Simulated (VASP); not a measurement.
# K3NaH4 (Pm-3m) in VASP: notebook, part 2 of 2

VASP 6.6.1.

## Step 3: Relaxation of cell and atoms, r2SCAN, target pressure 10 GPa, at which the enthalpy is minimised

This run uses another cell than the first one, of 21.06 Å³/atom, 1.418 times its volume.

POSCAR

```
K3NaH4
1.0
    5.5234910000      0.0000000000      0.0000000000
    0.0000000000      5.5234910000      0.0000000000
    0.0000000000      0.0000000000      5.5234910000
K Na H
3 1 4
Direct
    0.0000000000      0.0000000000      0.5000000000
    0.0000000000      0.5000000000      0.0000000000
    0.5000000000      0.0000000000      0.0000000000
    0.5000000000      0.5000000000      0.5000000000
    0.0000000000      0.0000000000      0.0000000000
    0.5000000000      0.5000000000      0.0000000000
    0.5000000000      0.0000000000      0.5000000000
    0.0000000000      0.5000000000      0.5000000000
```

INCAR.step1

```
ALGO     = Normal         # electronic algorithm
EDIFF    = 1E-4           # SCF threshold, eV
ENCUT    = 600            # plane-wave cutoff, eV
GGA      = PE             # functional
ISMEAR   = 0              # smearing method
LASPH    = T              # aspherical terms in the spheres
LCHARG   = F              # write CHGCAR
LREAL    = F              # projectors in reciprocal space
LWAVE    = T              # write WAVECAR
NELM     = 100            # most SCF steps
PREC     = Accurate       # precision mode
SIGMA    = 0.01           # smearing width, eV
```

INCAR.step2

```
ALGO     = Normal         # electronic algorithm
EDIFF    = 1E-7           # SCF threshold, eV
EDIFFG   = -0.001         # ionic threshold
ENCUT    = 600            # plane-wave cutoff, eV
IBRION   = 2              # ionic algorithm
ISIF     = 3              # what is computed and relaxed
ISMEAR   = 0              # smearing method
ISTART   = 1            
LASPH    = T              # aspherical terms in the spheres
LCHARG   = F              # write CHGCAR
LMIXTAU  = T            
LREAL    = F              # projectors in reciprocal space
LWAVE    = F              # write WAVECAR
METAGGA  = R2SCAN         # meta-GGA
NELM     = 100            # most SCF steps
NSW      = 80             # ionic steps
PREC     = Accurate       # precision mode
PSTRESS  = 100.0        
SIGMA    = 0.01           # smearing width, eV
```

KPOINTS

```
k-points
0
Gamma
  3 3 3
```

Potentials or basis: VASP PAW PBE potentials, release 64 (K_sv, Na_pv, H).

Run with:

```sh
cat potpaw_PBE.64/K_sv/POTCAR potpaw_PBE.64/Na_pv/POTCAR potpaw_PBE.64/H/POTCAR > POTCAR
cp INCAR.step1 INCAR
mpirun -np 1 vasp_std > vasp.out
cp INCAR.step2 INCAR
mpirun -np 1 vasp_std > vasp.out
```

OUTCAR:

```text
EDIFF = 1E-7
   EDIFFG = -0.001
   ENCUT = 600
   IBRION = 2
   ISIF = 3
   ISMEAR = 0
   ISTART = 1
   LASPH = T
   LREAL = F
   METAGGA = R2SCAN
   NELM = 100
   NSW = 80
   PREC = Accurate
   PSTRESS = 100.0

 ion  position               nearest neighbor table
   1  0.000  0.000  0.500-
   2  0.000  0.500  0.000-
   3  0.500  0.000  0.000-
   4  0.500  0.500  0.500-
   5  0.000  0.000  0.000-
   6  0.500  0.500  0.000-
   7  0.500  0.000  0.500-
   8  0.000  0.500  0.500-

  LATTYP: Found a simple cubic cell.
 ALAT       =     5.5234910000

  Lattice vectors:

 A1 = (   5.5234910000,   0.0000000000,   0.0000000000)
[... 180 lines left out ...]
  in kB       -2.6122465     -2.6122465     -2.6122465      0.0000000     -0.0000000      0.0000000
  external PRESSURE =    -102.6122465 kB  Pullay stress =     100.0000000 kB
[... 115 lines left out ...]
  energy  without entropy=      -36.5483989355  energy(sigma->0) =      -36.54839894

  enthalpy is  TOTEN    =       -28.8822928711 eV   P V=        7.6661060645

[... ionic steps 4 to 17 ...]

--------------------------------------- Ionic step       18  -------------------------------------------

 number of electron      38.0000004 magnetization

------------------------ aborting loop because EDIFF is reached ----------------------------------------
[... 83 lines left out ...]
--------------------------------------- Ionic step       20  -------------------------------------------

 number of electron      38.0000004 magnetization

 Free energy of the ion-electron system (eV)
  ---------------------------------------------------
  ext. energy  EPLUGINS =         0.00000000
  ---------------------------------------------------
  free energy    TOTEN  =       -36.32525756 eV

  energy without entropy =      -36.32525756  energy(sigma->0) =      -36.32525756

 E-fermi :  -0.4197     XC(G=0):  -8.8971

 val. band max:       -0.5635695498   @ k =   0.3333   0.3333   0.3333
 cond. band min:       2.8456540657   @ k =   0.3333   0.3333   0.3333
 fundamental gap:      3.4092236154
 Fermi energy:        -0.4197037220

 k-point     1 :       0.0000    0.0000    0.0000
  band No.  band energies     occupation
      1     -30.4297      2.00000
      2     -30.2567      2.00000
      3     -30.2567      2.00000
      4     -24.2507      2.00000
      5     -24.2507      2.00000
      6     -24.2507      2.00000
[... 136 lines left out ...]
  energy  without entropy=      -36.3252575577  energy(sigma->0) =      -36.32525756

  enthalpy is  TOTEN    =       -28.9013302352 eV   P V=        7.4239273224

 reached required accuracy - stopping structural energy minimisation
```

Wall time 15 min (1 thread of Intel Xeon Platinum 8375C at 2.90GHz (Ice Lake), shared host); peak memory 0.39 GiB.

What came out:

| Item | Value |
| --- | --- |
| Free energy | -36.3253 eV |
| Relaxed volume | 14.87 Å³/atom |
| Relaxed cell | a = 4.918 Å, b = 4.918 Å, c = 4.918 Å, α = 90.00°, β = 90.00°, γ = 90.00° |
| Space group after relaxing (to 0.05 Å) | Pm-3m (No. 221) |
| Energy change on relaxing (the enthalpy is what falls) | +139.2 meV/atom |
| Ionic steps | 20 |
| Pressure after relaxing | 10.0 GPa |
| Band gap on the k mesh | 3.41 eV, direct |

The path:
```
step  energy change (eV)  largest force (eV/Å)  pressure (GPa)  volume (Å³)
   1              0.0000                0.0000           -0.26       168.52
   2              0.3145                0.0000            4.24       137.71
   3              0.8908                0.0000            8.50       122.82
   4              1.1386                0.0000           10.17       118.55
   5              1.0835                0.0000            9.80       119.44
   6              1.0838                0.0000            9.80       119.43
   7              1.0847                0.0000            9.80       119.42
   8              1.0847                0.0000            9.80       119.42
   9              1.0847                0.0000            9.80       119.42
  10              1.0848                0.0000            9.80       119.42
  11              1.0849                0.0000            9.80       119.42
  12              1.0851                0.0000            9.81       119.41
  13              1.0854                0.0000            9.81       119.41
  14              1.0861                0.0000            9.81       119.40
  15              1.0875                0.0000            9.82       119.37
  16              1.0903                0.0000            9.84       119.33
  17              1.0959                0.0000            9.88       119.24
  18              1.1073                0.0000            9.96       119.05
  19              1.1301                0.0000           10.11       118.69
  20              1.1140                0.0000           10.00       118.94
```

Final structure:
```
K Na H
1.0
     4.91792    0.00000    0.00000
     0.00000    4.91792    0.00000
     0.00000    0.00000    4.91792
K Na H
3 1 4
Direct
  0.00000 0.00000 0.50000
  0.00000 0.50000 0.00000
  0.50000 0.00000 0.00000
  0.50000 0.50000 0.50000
  0.00000 0.00000 0.00000
  0.50000 0.50000 0.00000
  0.50000 0.00000 0.50000
  0.00000 0.50000 0.50000
```

Levels at points of the mesh, in eV from the valence-band top:
| k point | band 17 | band 18 | band 19 | band 20 | band 21 | band 22 |
| --- | --- | --- | --- | --- | --- | --- |
| (0.00, 0.00, 0.00) | -1.21 | -0.94 | -0.94 | 6.26 | 6.26 | 6.26 |

Caveat: the cell is relaxed towards a set pressure, so the enthalpy falls and the energy may rise; the volume moved by over 15 % at a fixed basis, so the end points are rough; the PAW data sets were made with another functional, which shifts forces and pressure a little; an odd mesh through Γ misses points on the zone boundary, where band edges often lie. r2SCAN opens gaps a little over a GGA but as a rule still falls short of measured ones.
